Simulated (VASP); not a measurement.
# Si (I4_1/amd) in VASP: further runs

The runs below take Si through single point, with PBE.

Program: VASP 6.6.1. These are calculated values, not measurements. Logs are shortened: lines on timing, memory, paths and dates and some standing lists are left out, and cuts for length are marked.

### 1 The cell of the first run

Symmetry: I4_1/amd, No. 141, tetragonal system. The conventional cell has a = 3.840 Å, b = 3.840 Å, c = 5.838 Å, α = 90.00°, β = 90.00°, γ = 90.00°. Si (site symmetry -4m2) has 4 Si at 2.41 Å within 3.2 Å.

### 2 Single point, PBE (strain +0.0750 x Voigt [0, 0, 1, 0, 0, 0])

Input file INCAR:

```
PREC = Accurate
ENCUT = 520
EDIFF = 1E-7
ISMEAR = 0
SIGMA = 0.05
LREAL = F
LASPH = T
NELM = 100
ALGO = Normal
ISIF = 2
LWAVE = F
LCHARG = F
GGA = PE
NBANDS = 11
```

Input file KPOINTS:

```
regular mesh
0
Gamma
  10 10 10
```

Input file POSCAR:

```
Si
1.0
    0.0000000000      2.7154700000      2.9191302500
    2.7154700000      0.0000000000      2.9191302500
    2.7154700000      2.7154700000      0.0000000000
Si
2
Direct
    0.5000000000      0.5000000000      0.5000000000
    0.7500000000      0.7500000000      0.7500000000
```

Potentials or basis: VASP PAW PBE potentials, release 64 (Si).

Started as:

```bash
cat potpaw_PBE.64/Si/POTCAR > POTCAR
mpirun -np 1 vasp_std > vasp.out
```

OUTCAR:

```text
PREC = Accurate
   ENCUT = 520
   EDIFF = 1E-7
   ISMEAR = 0
   LREAL = F
   LASPH = T
   NELM = 100
   ISIF = 2
   GGA = PE

 ion  position               nearest neighbor table
   1  0.500  0.500  0.500-   2 2.41   2 2.41   2 2.41   2 2.41
   2  0.750  0.750  0.750-   1 2.41   1 2.41   1 2.41   1 2.41

  LATTYP: Found a body centered tetragonal cell.
 ALAT       =     3.8402545022
 C/A-ratio  =     1.5202795796

  Lattice vectors:

 A1 = (  -2.7154700000,   0.0000000000,   2.9191302500)
 A2 = (   2.7154700000,   0.0000000000,   2.9191302500)
 A3 = (   0.0000000000,   2.7154700000,  -2.9191302500)

Analysis of symmetry for initial positions (statically):
=====================================================================
 Subroutine PRICEL returns:
 Original cell was already a primitive cell.

 Routine SETGRP: Setting up the symmetry group for a
 body centered tetragonal supercell.

 Subroutine GETGRP returns: Found 16 space group operations
 (whereof  8 operations were pure point group operations)
 out of a pool of 16 trial point group operations.

The static configuration has the point symmetry D_2d.
 The point group associated with its full space group is D_4h.

Analysis of symmetry for dynamics (positions and initial velocities):
=====================================================================
 Subroutine PRICEL returns:
 Original cell was already a primitive cell.

 Routine SETGRP: Setting up the symmetry group for a
 body centered tetragonal supercell.

 Subroutine GETGRP returns: Found 16 space group operations
 (whereof  8 operations were pure point group operations)
 out of a pool of 16 trial point group operations.

The dynamic configuration has the point symmetry D_2d.
 The point group associated with its full space group is D_4h.

 Subroutine INISYM returns: Found 16 space group operations
 (whereof  8 operations are pure point group operations),
 and found     1 'primitive' translations

----------------------------------------------------------------------------------------

                                     Primitive cell

  volume of cell :      43.0500

  direct lattice vectors                    reciprocal lattice vectors
     0.000000000  2.715470000  2.919130250    -0.184130187  0.184130187  0.171283895
     2.715470000  0.000000000  2.919130250     0.184130187 -0.184130187  0.171283895
     2.715470000  2.715470000  0.000000000     0.184130187  0.184130187 -0.171283895

  length of vectors
     3.986865779  3.986865779  3.840254502     0.311682570  0.311682570  0.311682570

  position of ions in fractional coordinates (direct lattice)
     0.500000000  0.500000000  0.500000000
     0.750000000  0.750000000  0.750000000

  ion indices of the primitive-cell ions
   primitive index   ion index
                 1           1
                 2           2

----------------------------------------------------------------------------------------

 KPOINTS: regular mesh

Automatic generation of k-mesh.
 Grid dimensions read from file:
 generate k-points for:   10   10   10

 Generating k-lattice:

  Cartesian coordinates                     Fractional coordinates (reciprocal lattice)
    -0.018413019  0.018413019  0.017128390     0.100000000  0.000000000  0.000000000
     0.018413019 -0.018413019  0.017128390     0.000000000  0.100000000  0.000000000
     0.018413019  0.018413019 -0.017128390    -0.000000000 -0.000000000  0.100000000

  Length of vectors
     0.031168257  0.031168257  0.031168257

  Shift w.r.t. Gamma in fractional coordinates (k-lattice)
     0.000000000  0.000000000  0.000000000

 Subroutine IBZKPT returns following result:
 ===========================================

 Found    102 irreducible k-points:

 Following reciprocal coordinates:
            Coordinates               Weight
  0.000000  0.000000  0.000000      1.000000
  0.100000  0.000000  0.000000      8.000000
  0.200000  0.000000  0.000000      8.000000
  0.300000  0.000000  0.000000      8.000000
  0.400000  0.000000  0.000000      8.000000
  0.500000 -0.000000  0.000000      4.000000
[... 16 lines left out ...]
  0.300000  0.300000  0.000000      2.000000
  0.400000  0.300000  0.000000      8.000000
 [... further k-points ...]
   k-points           NKPTS =    102   k-points in BZ     NKDIM =    102   number of bands    NBANDS=     11
   number of dos      NEDOS =    301   number of ions     NIONS =      2
   total plane-waves  NPLWV =  27000
   dimension x,y,z NGX =    30 NGY =   30 NGZ =   30
   dimension x,y,z NGXF=    60 NGYF=   60 NGZF=   60
   ions per type =               2
   NGX,Y,Z   is equivalent  to a cutoff of  12.51, 12.51, 12.99 a.u.
   NGXF,Y,Z  is equivalent  to a cutoff of  25.02, 25.02, 25.97 a.u.
 SYSTEM =  unknown system
   PREC   = accura    normal or accurate (medium, high low for compatibility)
   ISTART =      0    job   : 0-new  1-cont  2-samecut
   ICHARG =      2    charge: 1-file 2-atom 10-const
   ISPIN  =      1    spin polarized calculation?
   LNONCOLLINEAR =      F non collinear calculations
   LSORBIT =      F    spin-orbit coupling
   LASPH  =      T    aspherical Exc in radial PAW
   ENCUT  =  520.0 eV  38.22 Ry    6.18 a.u.   7.41  7.41  7.14*2*pi/ulx,y,z
   NELM   =    100;   NELMIN=  2; NELMDL= -5     # of ELM steps
   EDIFF  = 0.1E-06   stopping-criterion for ELM
   LREAL  =      F    real-space projection
   EDIFFG = 0.1E-05   stopping-criterion for IOM
   NSW    =      0    number of steps for IOM
   IBRION =     -1    ionic relax: 0-MD 1-quasi-New 2-CG
   NFREE  =      0    steps in history (QN), initial steepest desc. (CG)
   ISIF   =      2    stress and relaxation
   ISYM   =      2    0-nonsym 1-usesym 2-fastsym
   POTIM  = 0.5000    time-step for ionic-motion
   TEBEG  =    0.0;   TEEND  =   0.0 temperature during run
   PSTRESS=    0.0 pullay stress
   NELECT =       8.0000    total number of electrons
   NUPDOWN=      -1.0000    fix difference up-down
   EMIN   =  10.00;   EMAX   =-10.00  energy-range for DOS
   EFERMI =   0.00;   METHOD = LEGACY
   ISMEAR =     0;   SIGMA  =   0.05  broadening in eV -4-tet -1-fermi 0-gaus
   EFERMI_NEDOS =   21; number of points for ismear=-14 and -15
   IALGO  =     38    algorithm
   IMIX   =      4    mixing-type and parameters
     AMIX     =   0.40;   BMIX     =  1.00
     AMIX_MAG =   1.60;   BMIX_MAG =  1.00
  volume/ion in A,a.u.               =      21.53       145.26
  Fermi-wavevector in a.u.,A,eV,Ry     =   0.934215  1.765411 11.874598  0.872758
  Thomas-Fermi vector in A             =   2.060997
   LORBIT       =      0    0 simple, 1 ext, 2 COOP (PROOUT), +10 PAW based schemes
   GGA     = PE    functional components
   LHFCALC =     F    Hartree Fock is set to
   AEXX    =    0.0000 exact exchange contribution
   IVDW    =     0    specifies the selected vdW correction
   LEPSILON=     F    determine dielectric tensor
   LRPA    =     F    only Hartree local field effects (RPA)
 non-spin polarized calculation
 Gauss-broadening in eV      SIGMA  =   0.05
  energy-cutoff  :      520.00
  volume of cell :       43.05
 maximum number of plane-waves:      1172
 NGX is ok and might be reduce to    30
   NGX = 15   NGY = 15   NGZ = 15

 number of electron       8.0000000 magnetization

 Free energy of the ion-electron system (eV)
  ---------------------------------------------------
  ext. energy  EPLUGINS =         0.00000000
  ---------------------------------------------------
  free energy    TOTEN  =       -10.77250100 eV

  energy without entropy =      -10.77250099  energy(sigma->0) =      -10.77250100

 E-fermi :   5.4642     XC(G=0):  -9.1337

 val. band max:        5.3065973157   @ k =   0.0000   0.0000   0.0000
 cond. band min:       5.6269335145   @ k =   0.4000   0.0000   0.4000
 fundamental gap:      0.3203361988
 Fermi energy:         5.4641744105

 k-point     1 :       0.0000    0.0000    0.0000
  band No.  band energies     occupation
      1      -6.3500      2.00000
      2       4.7706      2.00000
      3       5.3066      1.99999
      4       5.3066      1.99999
      5       7.5902      0.00000
      6       7.5902      0.00000
      7       7.6048      0.00000
      8       7.8566      0.00000
      9      12.1640      0.00000
     10      12.8069      0.00000
     11      13.4427      0.00000

 k-point     2 :       0.1000    0.0000    0.0000
  band No.  band energies     occupation
      1      -6.2267      2.00000
      2       3.9336      2.00000
      3       4.7927      2.00000
      4       5.1415      2.00000
      5       7.4182      0.00000
      6       7.8678      0.00000
      7       8.0441      0.00000
      8       8.7838      0.00000
      9      11.9270      0.00000
     10      13.0192      0.00000
     11      13.3173      0.00000

 k-point     3 :       0.2000    0.0000    0.0000
  band No.  band energies     occupation
      1      -5.8635      2.00000
      2       2.1878      2.00000
      3       4.3546      2.00000
      4       4.8274      2.00000
      5       7.0038      0.00000
      6       8.4168      0.00000
      7       8.4725      0.00000
      8      10.4997      0.00000
      9      11.9077      0.00000
     10      12.5093      0.00000
     11      14.0623      0.00000
[... 267 lines left out ...]
 k-point    23 :       0.3000    0.3000    0.0000
  band No.  band energies     occupation
      1      -5.0047      2.00000
      2       0.3968      2.00000
      3       3.3580      2.00000
      4       3.3580      2.00000
      5       6.4770      0.00000
      6       7.6966      0.00000
      7      11.4091      0.00000
      8      11.4091      0.00000
      9      13.0620      0.00000
     10      14.9486      0.00000
     11      16.5910      0.00000

 k-point    24 :       0.4000    0.3000    0.0000
  band No.  band energies     occupation
      1      -4.4599      2.00000
      2      -0.4837      2.00000
      3       2.6755      2.00000
      4       3.1868      2.00000
      5       6.6619      0.00000
      6       7.7137      0.00000
      7      11.5653      0.00000
      8      11.9654      0.00000
      9      14.7388      0.00000
     10      15.5894      0.00000
     11      16.5152      0.00000

 [... further k-points ...]

------------------------ aborting loop because EDIFF is reached ----------------------------------------

  FORCE on cell =-STRESS in cart. coord.  units (eV):
  Direction    XX          YY          ZZ          XY          YZ          ZX
  --------------------------------------------------------------------------------------
  -------------------------------------------------------------------------------------
  Total       -0.4438709     -0.4438709     -2.4922593      0.0000000      0.0000000     -0.0000000
  in kB      -16.5193794    -16.5193794    -92.7535036      0.0000000      0.0000000     -0.0000000
  external PRESSURE =     -41.9307542 kB  Pullay stress =       0.0000000 kB

 VOLUME and BASIS-vectors are now :
 -----------------------------------------------------------------------------
  energy-cutoff  :      520.00
  volume of cell :       43.05
      direct lattice vectors                 reciprocal lattice vectors
     0.000000000  2.715470000  2.919130250    -0.184130187  0.184130187  0.171283895
     2.715470000  0.000000000  2.919130250     0.184130187 -0.184130187  0.171283895
     2.715470000  2.715470000  0.000000000     0.184130187  0.184130187 -0.171283895

 POSITION                                       TOTAL-FORCE (eV/Angst)
 -----------------------------------------------------------------------------------
      2.71547      2.71547      2.91913         0.000000     -0.000000      0.000000
      4.07320      4.07320      4.37870         0.000000      0.000000      0.000000
 -----------------------------------------------------------------------------------
    total drift:                                0.000000     -0.000000     -0.000000

  FREE ENERGIE OF THE ION-ELECTRON SYSTEM (eV)
  ---------------------------------------------------
  free  energy   TOTEN  =       -10.7725009988 eV

  energy  without entropy=      -10.7725009932  energy(sigma->0) =      -10.77250100
```

It took 60 s on 1 thread of AMD EPYC 7R43 (Zen 3), shared host; peak memory 0.14 GiB.

What came out:

| Property | Result |
| --- | --- |
| Free energy | -10.7725 eV |
| Pressure | -4.2 GPa |
| Band gap on the k mesh | 0.32 eV, indirect (least direct gap 1.92 eV) |

Stress tensor (GPa, compression positive):
```
-1.65  0.00  0.00
 0.00 -1.65  0.00
 0.00  0.00 -9.28
```

Caveat: the cell differs from its parent crystal (strain +0.0750 x Voigt [0, 0, 1, 0, 0, 0]). A k mesh can miss the band edges.

[end of part 1 of 2]
